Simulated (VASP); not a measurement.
# HCl: band edges, masses and strain, part 6 of 10

Aim: the gap of HCl, the masses at its band edges and their response to strain. The start is a computed cell from the Materials Project.

VASP 6.6.1, plane waves and PAW; the level of theory is named at each step.

So far, least gap on mesh and path (eV): step 3 (bands on a dense mesh, PBEsol) 5.08; step 5 (bands with spin-orbit coupling, PBEsol, spin-orbit coupling) 5.06; step 8 (bands on the mesh of the strain series, PBEsol) 5.08.

## Step 10: Bands of the strained cell, strain hydrostatic -0.5 %

Level of this step: PBEsol; plane waves and PAW (H, Cl) (VASP).

The gap is read at the strained, relaxed geometry.

INCAR reads:

```
SYSTEM = HCl
PREC = Accurate
ENCUT = 400
EDIFF = 1E-06
NELM = 100
ISMEAR = 0
SIGMA = 0.02
LREAL = .FALSE.
ALGO = Normal
GGA = PS
NBANDS = 16
LORBIT = 11
LWAVE = .FALSE.
LCHARG = .FALSE.
KPAR = 4
ISIF = 2
```

POSCAR reads:

```
HCl
1.0
   -2.1147421550      2.8598100950      2.1610444800
    2.1147421550     -2.8598100950      2.1610444800
    2.1147421550      2.8598100950     -2.1610444800
H Cl
1 1
Direct
    0.6846837014      0.6846837014      0.0000000000
    0.9833162986      0.9833162986      0.0000000000
```

KPOINTS reads:

```
Automatic mesh
0
Gamma
10 10 10
0 0 0
```

KPOINTS_OPT reads:

```
Line mode
16
Line-mode
Reciprocal
  0.00000000   0.00000000   0.00000000 GAMMA
  0.38670376  -0.38670376  -0.38670376 X

  0.38670376  -0.38670376  -0.38670376 X
  0.27945932  -0.49394820  -0.27945932 L

  0.27945932  -0.49394820  -0.27945932 L
  0.00000000  -0.50000000   0.00000000 T

  0.00000000  -0.50000000   0.00000000 T
 -0.25000000  -0.25000000  -0.25000000 W

 -0.25000000  -0.25000000  -0.25000000 W
  0.00000000   0.00000000  -0.50000000 R

  0.00000000   0.00000000  -0.50000000 R
 -0.38670376   0.38670376  -0.61329624 X1

 -0.38670376   0.38670376  -0.61329624 X1
 -0.50000000   0.50000000  -0.50000000 Z

 -0.50000000   0.50000000  -0.50000000 Z
  0.00000000   0.00000000   0.00000000 GAMMA

  0.00000000   0.00000000   0.00000000 GAMMA
 -0.39275556  -0.39275556   0.39275556 Y

 -0.39275556  -0.39275556   0.39275556 Y
 -0.50000000   0.00000000   0.00000000 S

 -0.50000000   0.00000000   0.00000000 S
 -0.25000000  -0.25000000  -0.25000000 W

 -0.27945932  -0.50605180   0.27945932 L1
 -0.39275556  -0.39275556   0.39275556 Y

 -0.60724444   0.39275556  -0.39275556 Y1
 -0.50000000   0.50000000  -0.50000000 Z
```

PAW data sets: H and Cl (PBE family, release 64).

On the command line:

```bash
> mpirun -np 4 vasp_std
```

The log of the run:

```text
[... set-up lines as in an earlier step ...]
 entering main loop
       N       E                     dE             d eps       ncg     rms          rms(c)
DAV:   1     0.212467822340E+02    0.21247E+02   -0.25417E+03  5472   0.309E+02
DAV:   2    -0.502344726063E+01   -0.26270E+02   -0.24989E+02  7480   0.780E+01
DAV:   3    -0.632045504180E+01   -0.12970E+01   -0.12952E+01  6768   0.164E+01
DAV:   4    -0.632618888297E+01   -0.57338E-02   -0.57337E-02  7128   0.135E+00
DAV:   5    -0.632623729629E+01   -0.48413E-04   -0.48413E-04  6856   0.123E-01    0.737E+00
DAV:   6    -0.618712217886E+01    0.13912E+00   -0.15603E-01  7096   0.140E+00    0.425E+00
DAV:   7    -0.615969264326E+01    0.27430E-01   -0.10417E-01  7328   0.120E+00    0.943E-01
DAV:   8    -0.616066445605E+01   -0.97181E-03   -0.97573E-03  6544   0.417E-01    0.185E-01
DAV:   9    -0.616101213310E+01   -0.34768E-03   -0.71380E-04  7544   0.121E-01    0.590E-02
DAV:  10    -0.616113688473E+01   -0.12475E-03   -0.14112E-04  6560   0.462E-02    0.129E-02
DAV:  11    -0.616115300290E+01   -0.16118E-04   -0.15245E-05  7592   0.179E-02    0.207E-02
DAV:  12    -0.616115343681E+01   -0.43391E-06   -0.27964E-07  6408   0.263E-03
   1 F= -.61611534E+01 E0= -.61611534E+01  d E =-.106629E-31
 Start KPOINTS_OPT (optional k-point list driver)
k-point batch [1-171\208]
       N       E                     dE             ncg
DAV:   1    -0.717426534354E+04   -0.43035E+05     5472
DAV:   2    -0.113656419475E+05   -0.41914E+04     7520
DAV:   3    -0.115728668789E+05   -0.20722E+03     6704
DAV:   4    -0.115737573898E+05   -0.89051E+00     7264
DAV:   5    -0.115737647067E+05   -0.73169E-02     6944
DAV:   6    -0.115737648001E+05   -0.93429E-04     7280
DAV:   7    -0.115737648015E+05   -0.13515E-05     5760
DAV:   8    -0.115737648016E+05   -0.11597E-06     5672
k-point batch [172-208\208]
       N       E                     dE             ncg
DAV:   1     0.265785036022E+05   -0.10996E+05     1184
DAV:   2     0.257040418640E+05   -0.87446E+03     1632
DAV:   3     0.256604281003E+05   -0.43614E+02     1456
DAV:   4     0.256602531056E+05   -0.17499E+00     1568
DAV:   5     0.256602517578E+05   -0.13478E-02     1456
DAV:   6     0.256602517420E+05   -0.15830E-04     1560
DAV:   7     0.256602517418E+05   -0.20857E-06     1264
```

Wall time 33 s (4 MPI ranks of AMD EPYC 7R43, shared host); peak memory 0.87 GiB; 2.1 min of CPU time.

Parts of OUTCAR (step 10):

```text
   NELECT =       8.0000    total number of electrons

 E-fermi :  -3.6347

 k-point     1 :       0.0000    0.0000    0.0000
  band No.  band energies     occupation
      1     -17.4902      2.00000
      2      -7.5069      2.00000
      3      -3.8021      2.00000
      4      -3.7925      2.00000
      5       1.2764      0.00000
      6       4.9806      0.00000
      7       8.0665      0.00000
      8       8.9647      0.00000
      9       9.8136      0.00000
    ...

  Total       -0.0820822     -0.1743945      0.0074126      0.0000000      0.0000000      0.0000000
  in kB       -2.5155990     -5.3447203      0.2271749      0.0000000      0.0000000      0.0000000
  external PRESSURE =      -2.5443815 kB  Pullay stress =       0.0000000 kB

 POSITION                                       TOTAL-FORCE (eV/Angst)
 -----------------------------------------------------------------------------------
      0.00000      0.00000      2.95926         0.000000      0.000000      0.000079
      0.00000      0.00000      4.24998        -0.000000     -0.000000     -0.000079
 -----------------------------------------------------------------------------------
    total drift:                               -0.000003     -0.000003      0.000604

  FREE ENERGIE OF THE ION-ELECTRON SYSTEM (eV)
  ---------------------------------------------------
  free  energy   TOTEN  =        -6.1611534368 eV

  energy  without entropy=       -6.1611534368  energy(sigma->0) =       -6.16115344

[... 9 parts as in an earlier step ...]

[... 8 further parts left out ...]
```

This step gave:

```yaml
scf_cycles: 12
bands: 16
fermi_energy: -3.635 eV
pressure: -0.2544 GPa
least_gap_on_mesh_and_path: 5.068 eV
least_direct_gap_on_mesh_and_path: 5.069 eV
```

The electronic bands at the labelled points (eV, zero at the valence-band top; v1 is the highest filled band, c1 the lowest empty one):

| point | v3 | v2 | v1 | c1 | c2 | c3 | c4 |
| --- | --- | --- | --- | --- | --- | --- | --- |
| Γ | -3.71 | -0.01 | 0.00 | 5.07 | 8.77 | 11.86 | 12.76 |
| 0.53 of the way | -3.78 | -0.69 | -0.33 | 5.89 | 9.25 | 11.12 | 12.35 |
| X | -3.94 | -0.86 | -0.60 | 5.68 | 9.76 | 11.51 | 13.23 |
| 0.47 of the way | -3.99 | -0.84 | -0.59 | 5.88 | 9.78 | 11.35 | 12.62 |
| L | -4.15 | -0.76 | -0.54 | 6.55 | 9.79 | 10.93 | 11.80 |
| 0.47 of the way | -4.32 | -0.60 | -0.52 | 7.88 | 8.98 | 10.10 | 12.01 |
| T | -4.40 | -0.62 | -0.38 | 8.32 | 9.08 | 9.68 | 11.54 |
| 0.47 of the way | -4.39 | -0.64 | -0.40 | 8.67 | 9.01 | 9.94 | 11.31 |
| W | -4.38 | -0.66 | -0.44 | 8.97 | 9.26 | 10.40 | 10.85 |
| 0.47 of the way | -4.14 | -0.93 | -0.22 | 7.15 | 9.74 | 10.79 | 10.94 |
| R | -3.81 | -1.11 | -0.10 | 5.80 | 10.51 | 10.63 | 11.47 |
| 0.47 of the way | -3.86 | -1.00 | -0.34 | 5.84 | 10.12 | 10.84 | 11.99 |
| X1 | -3.94 | -0.86 | -0.60 | 5.68 | 9.76 | 11.51 | 13.23 |
| 0.47 of the way | -3.97 | -0.96 | -0.47 | 5.57 | 9.49 | 11.78 | 13.93 |
| Z | -3.98 | -1.00 | -0.41 | 5.52 | 9.31 | 11.91 | 14.63 |
| 0.47 of the way | -3.86 | -0.65 | -0.23 | 5.71 | 8.96 | 12.08 | 12.77 |
| Γ | -3.71 | -0.01 | 0.00 | 5.07 | 8.77 | 11.86 | 12.76 |
| 0.47 of the way | -4.30 | -0.27 | -0.08 | 7.24 | 9.39 | 10.64 | 12.14 |
| Y | -4.19 | -0.88 | -0.34 | 6.38 | 9.63 | 11.35 | 12.58 |
| 0.47 of the way | -4.38 | -0.64 | -0.23 | 7.62 | 9.37 | 10.89 | 11.91 |
| S | -4.46 | -0.43 | -0.15 | 8.44 | 8.87 | 10.62 | 11.54 |
| 0.47 of the way | -4.43 | -0.44 | -0.39 | 8.89 | 9.16 | 9.97 | 11.18 |
| W | -4.38 | -0.66 | -0.44 | 8.97 | 9.26 | 10.40 | 10.85 |
| jump to L1 | -4.15 | -0.76 | -0.54 | 6.55 | 9.79 | 10.93 | 11.80 |
| 0.47 of the way | -4.18 | -0.84 | -0.41 | 6.44 | 9.76 | 11.21 | 11.99 |
| Y | -4.19 | -0.88 | -0.34 | 6.38 | 9.63 | 11.35 | 12.58 |

Of the projections kept (H, Cl), the largest for each band there; the rest of the weight can lie on other orbitals:

| point | v3 | v2 | v1 | c1 | c2 | c3 | c4 |
| --- | --- | --- | --- | --- | --- | --- | --- |
| Γ | Cl 0.74 | Cl 0.99 | Cl 0.99 | Cl 0.72 | H 0.62 | H 0.94 | - |
| X | Cl 0.74 | Cl 0.99 | Cl 0.99 | Cl 0.51 | Cl 0.96 | Cl 0.99 | Cl 0.63 |
| L | Cl 0.73 | Cl 0.99 | Cl 0.99 | Cl 0.55 | Cl 0.87 | Cl 0.94 | Cl 0.73 |
| T | Cl 0.73 | Cl 0.99 | Cl 0.99 | Cl 0.57 | Cl 0.63 | H 0.92 | Cl 0.58 |
| W | Cl 0.73 | Cl 0.99 | Cl 0.99 | Cl 0.66 | Cl 0.84 | Cl 0.87 | H 0.91 |
| R | Cl 0.74 | Cl 0.99 | Cl 0.99 | Cl 0.56 | Cl 0.99 | H 0.62 | H 0.83 |

The electronic bands as a text plot (rows in eV, shown from -4.5 to 11.1 only; labels by their first letter):

```
   10.7 |    +    ++     +++++++++            +++++ +++++  ++
   10.1 |      + ++ +  +++  ++ ++++              ++      +++++
    9.5 |   +++ +  + ++  +++       +++++      +++  +++    +++ +++
    8.8 |+++        +++++++             ++++++        +++++++
    8.2 |           +++                         ++    ++
    7.5 |          +       +                   +  +  +
    6.9 |         +         +                       +
    6.2 |    ++  +           +                +    +         +++
    5.6 | +++  ++             +++++++++++++  +                  +
    4.9 |+                                 ++
    4.3 |
    3.6 |
    3.0 |
    2.3 |
    1.7 |
    1.0 |
    0.4 |
   -0.3 |******   * ************** ******************************
   -0.9 |   *****************************        *****     ******
   -1.5 |
   -2.2 |
   -2.8 |
   -3.5 |*****                           ****
   -4.1 |     ***************************    ********************
         Γ      X L   T  W    R   X  Z      Γ      Y    S  W|Y|YZ
```

On this path the gap is direct, 5.07 eV, with the valence top at Γ and the conduction bottom at Γ.

## Step 11: Strained cell, atoms relaxed, strain hydrostatic 0.5 %

Edit INCAR of step 10 so:

```diff
@@ -10,3 +10,3 @@
 GGA = PS
-NBANDS = 16
+NBANDS = 10
 LORBIT = 11
@@ -15,2 +15,5 @@
 KPAR = 4
+IBRION = 2
+NSW = 30
 ISIF = 2
+EDIFFG = -0.003
```

POSCAR reads:

```
HCl
1.0
   -2.1359958450      2.8885519050      2.1827635200
    2.1359958450     -2.8885519050      2.1827635200
    2.1359958450      2.8885519050     -2.1827635200
H Cl
1 1
Direct
    0.6854374480      0.6854374480      0.0000000000
    0.9825625520      0.9825625520      0.0000000000
```

KPOINTS is that of step 10.

On the command line:

```bash
> mpirun -np 4 vasp_std
```

The log of the run:

```text
[... set-up lines as in an earlier step ...]
 entering main loop
       N       E                     dE             d eps       ncg     rms          rms(c)
DAV:   1     0.242195382168E+02    0.24220E+02   -0.27249E+03  3420   0.494E+02
DAV:   2    -0.454724740682E+01   -0.28767E+02   -0.27844E+02  4278   0.101E+02
DAV:   3    -0.631161610669E+01   -0.17644E+01   -0.17627E+01  4124   0.268E+01
DAV:   4    -0.632396865685E+01   -0.12353E-01   -0.12350E-01  4320   0.268E+00
[...]
DAV:  11    -0.615977136929E+01   -0.98083E-05   -0.85976E-06  4454   0.182E-02    0.260E-02
DAV:  12    -0.615977431394E+01   -0.29447E-05   -0.24733E-06  3806   0.103E-02    0.447E-03
DAV:  13    -0.615977461058E+01   -0.29665E-06   -0.51564E-07  3986   0.415E-03
   1 F= -.61597746E+01 E0= -.61597746E+01  d E =-.615977E+01
[...]
N       E                     dE             d eps       ncg     rms          rms(c)
DAV:   1    -0.615801663819E+01    0.17577E-02   -0.21845E-01  3436   0.273E+00    0.462E-01
DAV:   2    -0.615849397727E+01   -0.47734E-03   -0.79557E-03  3606   0.723E-01    0.982E-02
DAV:   3    -0.615839791478E+01    0.96062E-04   -0.26462E-04  4144   0.113E-01    0.556E-02
DAV:   4    -0.615838805751E+01    0.98573E-05   -0.10201E-04  3804   0.659E-02    0.204E-02
DAV:   5    -0.615838840265E+01   -0.34514E-06   -0.14976E-05  3774   0.243E-02    0.196E-02
DAV:   6    -0.615838858726E+01   -0.18461E-06   -0.90927E-07  2170   0.752E-03
   2 F= -.61583886E+01 E0= -.61583886E+01  d E =0.138602E-02
 trial-energy change:    0.001386  1 .order    0.001466   -0.003389    0.006321
 step:   0.3604(harm=  0.3490)  dis= 0.00326  next Energy=    -6.160389 (dE=-0.614E-03)
[...]
N       E                     dE             d eps       ncg     rms          rms(c)
DAV:   1    -0.616025014400E+01   -0.18617E-02   -0.89968E-02  3426   0.176E+00    0.283E-01
DAV:   2    -0.616043602791E+01   -0.18588E-03   -0.32181E-03  3582   0.460E-01    0.642E-02
DAV:   3    -0.616039576089E+01    0.40267E-04   -0.11111E-04  4110   0.727E-02    0.361E-02
DAV:   4    -0.616038998060E+01    0.57803E-05   -0.41274E-05  3796   0.420E-02    0.135E-02
DAV:   5    -0.616038962848E+01    0.35212E-06   -0.59049E-06  3726   0.152E-02
   3 F= -.61603896E+01 E0= -.61603896E+01  d E =-.615018E-03
[...]
reached required accuracy - stopping structural energy minimisation
```

The job ended after 26 s (4 MPI ranks; peak memory 0.63 GiB; 98 s of CPU time).

OUTCAR, selected parts (step 11):

```text
  Total       -0.0946037     -0.1836695     -0.0084846      0.0000000      0.0000000      0.0000000
  in kB       -2.8136575     -5.4626110     -0.2523447      0.0000000      0.0000000      0.0000000
  external PRESSURE =      -2.8428711 kB  Pullay stress =       0.0000000 kB

 POSITION                                       TOTAL-FORCE (eV/Angst)
 -----------------------------------------------------------------------------------
      0.00000      0.00000      2.99555         0.000000     -0.000000      0.000043
      0.00000      0.00000      4.28614        -0.000000      0.000000     -0.000043
 -----------------------------------------------------------------------------------
    total drift:                               -0.000002     -0.000002     -0.000422

  FREE ENERGIE OF THE ION-ELECTRON SYSTEM (eV)
  ---------------------------------------------------
  free  energy   TOTEN  =        -6.1603896285 eV

  energy  without entropy=       -6.1603896285  energy(sigma->0) =       -6.16038963

[... 2 parts as in an earlier step ...]

[... 2 further parts left out ...]
[key lines of the parts left out:]
E-fermi :  -3.7986
```

Relaxation path:

| step | energy less that of the first step (eV) | largest force (eV/Å) |
| --- | --- | --- |
| 1 | 0.0000 | 0.1874 |
| 2 | 0.0014 | 0.3496 |
| 3 | -0.0006 | 0.0000 |

The relaxation ends 0.3 meV an atom lower, with a largest force of 4.3e-5 eV/Å.

## Step 12: Bands of the strained cell, strain hydrostatic 0.5 %

Edit INCAR of step 11 so:

```diff
@@ -10,3 +10,3 @@
 GGA = PS
-NBANDS = 10
+NBANDS = 16
 LORBIT = 11
@@ -15,5 +15,2 @@
 KPAR = 4
-IBRION = 2
-NSW = 30
 ISIF = 2
-EDIFFG = -0.003
```

POSCAR reads:

```
HCl
1.0
   -2.1359958450      2.8885519050      2.1827635200
    2.1359958450     -2.8885519050      2.1827635200
    2.1359958450      2.8885519050     -2.1827635200
H Cl
1 1
Direct
    0.6861838528      0.6861838528      0.0000000000
    0.9818161472      0.9818161472      0.0000000000
```

KPOINTS is that of step 11.

KPOINTS_OPT is that of step 10.

On the command line:

```bash
> mpirun -np 4 vasp_std
```

The log of the run:

```text
[... set-up lines as in an earlier step ...]
 entering main loop
       N       E                     dE             d eps       ncg     rms          rms(c)
DAV:   1     0.217811923531E+02    0.21781E+02   -0.24799E+03  5472   0.306E+02
DAV:   2    -0.493360044342E+01   -0.26715E+02   -0.25510E+02  7384   0.786E+01
DAV:   3    -0.632062089872E+01   -0.13870E+01   -0.13849E+01  6776   0.168E+01
DAV:   4    -0.632703440519E+01   -0.64135E-02   -0.64133E-02  7088   0.140E+00
[...]
DAV:  10    -0.616037457105E+01   -0.14583E-03   -0.16490E-04  6440   0.501E-02    0.112E-02
DAV:  11    -0.616038648329E+01   -0.11912E-04   -0.12115E-05  7672   0.162E-02    0.193E-02
DAV:  12    -0.616038730331E+01   -0.82002E-06   -0.39078E-07  6440   0.306E-03
   1 F= -.61603873E+01 E0= -.61603873E+01  d E =-.746720E-11
 Start KPOINTS_OPT (optional k-point list driver)
k-point batch [1-171\208]
       N       E                     dE             ncg
DAV:   1    -0.723560230576E+04   -0.41880E+05     5472
DAV:   2    -0.115005100021E+05   -0.42649E+04     7520
DAV:   3    -0.117213641341E+05   -0.22085E+03     6800
DAV:   4    -0.117223790370E+05   -0.10149E+01     7304
DAV:   5    -0.117223874700E+05   -0.84330E-02     6760
DAV:   6    -0.117223875783E+05   -0.10825E-03     7320
DAV:   7    -0.117223875798E+05   -0.15743E-05     5856
DAV:   8    -0.117223875800E+05   -0.12512E-06     5712
k-point batch [172-208\208]
       N       E                     dE             ncg
DAV:   1     0.264004813636E+05   -0.10951E+05     1184
DAV:   2     0.255408707465E+05   -0.85961E+03     1664
DAV:   3     0.254986165021E+05   -0.42254E+02     1440
DAV:   4     0.254984435784E+05   -0.17292E+00     1600
DAV:   5     0.254984422041E+05   -0.13743E-02     1512
DAV:   6     0.254984421873E+05   -0.16842E-04     1576
DAV:   7     0.254984421871E+05   -0.23071E-06     1208
```

Run time: 32 s. Hardware: 4 MPI ranks; peak memory 0.9 GiB.

From OUTCAR (step 12):

```text
  Total       -0.0889358     -0.1775778     -0.0022286      0.0000000      0.0000000      0.0000000
  in kB       -2.6450857     -5.2814360     -0.0662807      0.0000000      0.0000000      0.0000000
  external PRESSURE =      -2.6642675 kB  Pullay stress =       0.0000000 kB

 POSITION                                       TOTAL-FORCE (eV/Angst)
 -----------------------------------------------------------------------------------
      0.00000      0.00000      2.99555        -0.000000      0.000000      0.000070
      0.00000      0.00000      4.28614         0.000000     -0.000000     -0.000070
 -----------------------------------------------------------------------------------
    total drift:                               -0.000003     -0.000003      0.000477

  FREE ENERGIE OF THE ION-ELECTRON SYSTEM (eV)
  ---------------------------------------------------
  free  energy   TOTEN  =        -6.1603873033 eV

  energy  without entropy=       -6.1603873033  energy(sigma->0) =       -6.16038730

[... 2 parts as in an earlier step ...]

[... 1 further part left out ...]
[key lines of the parts left out:]
E-fermi :  -3.8552
```

The run ends at a pressure of -0.27 GPa.

## Step 13: Strained cell, atoms relaxed, strain along x -0.5 %

Edit INCAR of step 12 so:

```diff
@@ -10,3 +10,3 @@
 GGA = PS
-NBANDS = 16
+NBANDS = 10
 LORBIT = 11
@@ -15,2 +15,5 @@
 KPAR = 4
+IBRION = 2
+NSW = 30
 ISIF = 2
+EDIFFG = -0.003
```

POSCAR reads:

```
HCl
1.0
   -2.1147421550      2.8741810000      2.1719040000
    2.1147421550     -2.8741810000      2.1719040000
    2.1147421550      2.8741810000     -2.1719040000
H Cl
1 1
Direct
    0.6854374480      0.6854374480      0.0000000000
    0.9825625520      0.9825625520      0.0000000000
```

KPOINTS is that of step 12.

On the command line:

```bash
> mpirun -np 4 vasp_std
```

The log of the run:

```text
[... set-up lines as in an earlier step ...]
 entering main loop
       N       E                     dE             d eps       ncg     rms          rms(c)
DAV:   1     0.238845053625E+02    0.23885E+02   -0.26942E+03  3420   0.492E+02
DAV:   2    -0.459403879130E+01   -0.28479E+02   -0.27498E+02  4400   0.102E+02
DAV:   3    -0.631453006168E+01   -0.17205E+01   -0.17186E+01  4136   0.261E+01
DAV:   4    -0.632657104082E+01   -0.12041E-01   -0.12039E-01  4458   0.257E+00
[...]
DAV:  11    -0.616091301233E+01   -0.10039E-04   -0.89647E-06  4426   0.186E-02    0.264E-02
DAV:  12    -0.616091591041E+01   -0.28981E-05   -0.23664E-06  3810   0.101E-02    0.466E-03
DAV:  13    -0.616091624891E+01   -0.33851E-06   -0.56148E-07  3972   0.431E-03
   1 F= -.61609162E+01 E0= -.61609162E+01  d E =-.616092E+01
[...]
reached required accuracy - stopping structural energy minimisation
```

The job ended after 13 s (4 MPI ranks; peak memory 0.62 GiB).

OUTCAR, selected parts (step 13):

```text
  Total       -0.0875614     -0.1823388     -0.0018954      0.0000000      0.0000000      0.0000000
  in kB       -2.6567534     -5.5324492     -0.0575101      0.0000000      0.0000000      0.0000000
  external PRESSURE =      -2.7489042 kB  Pullay stress =       0.0000000 kB

 POSITION                                       TOTAL-FORCE (eV/Angst)
 -----------------------------------------------------------------------------------
      0.00000      0.00000      2.97741        -0.000000      0.000000     -0.000646
      0.00000      0.00000      4.26806         0.000000     -0.000000      0.000646
 -----------------------------------------------------------------------------------
    total drift:                               -0.000002     -0.000001      0.000010

  FREE ENERGIE OF THE ION-ELECTRON SYSTEM (eV)
  ---------------------------------------------------
  free  energy   TOTEN  =        -6.1609162489 eV

  energy  without entropy=       -6.1609162489  energy(sigma->0) =       -6.16091625

[... 2 parts as in an earlier step ...]

[... 2 further parts left out ...]
[key lines of the parts left out:]
E-fermi :  -3.6861
```

No atom moved by 0.005 Å in the relaxation.

(Part 6 of 10 ends here.)

[Lines on the potential files, build, host, timing and source positions are cut from VASP's logs without a mark.]

[Logs are printed without paths, hosts, clocks, repeated set-up lines and the standing remarks that a program may print on its own settings, such as how far it seeks lower states.]

[Hosts, paths, dates, database ids (printed as entryN), source tags and the programs' standing remarks are cut or masked in the printed files.]

[In band tables of VASP the shares of atoms and orbitals are scaled to a sum of 1 inside the atoms' spheres.]
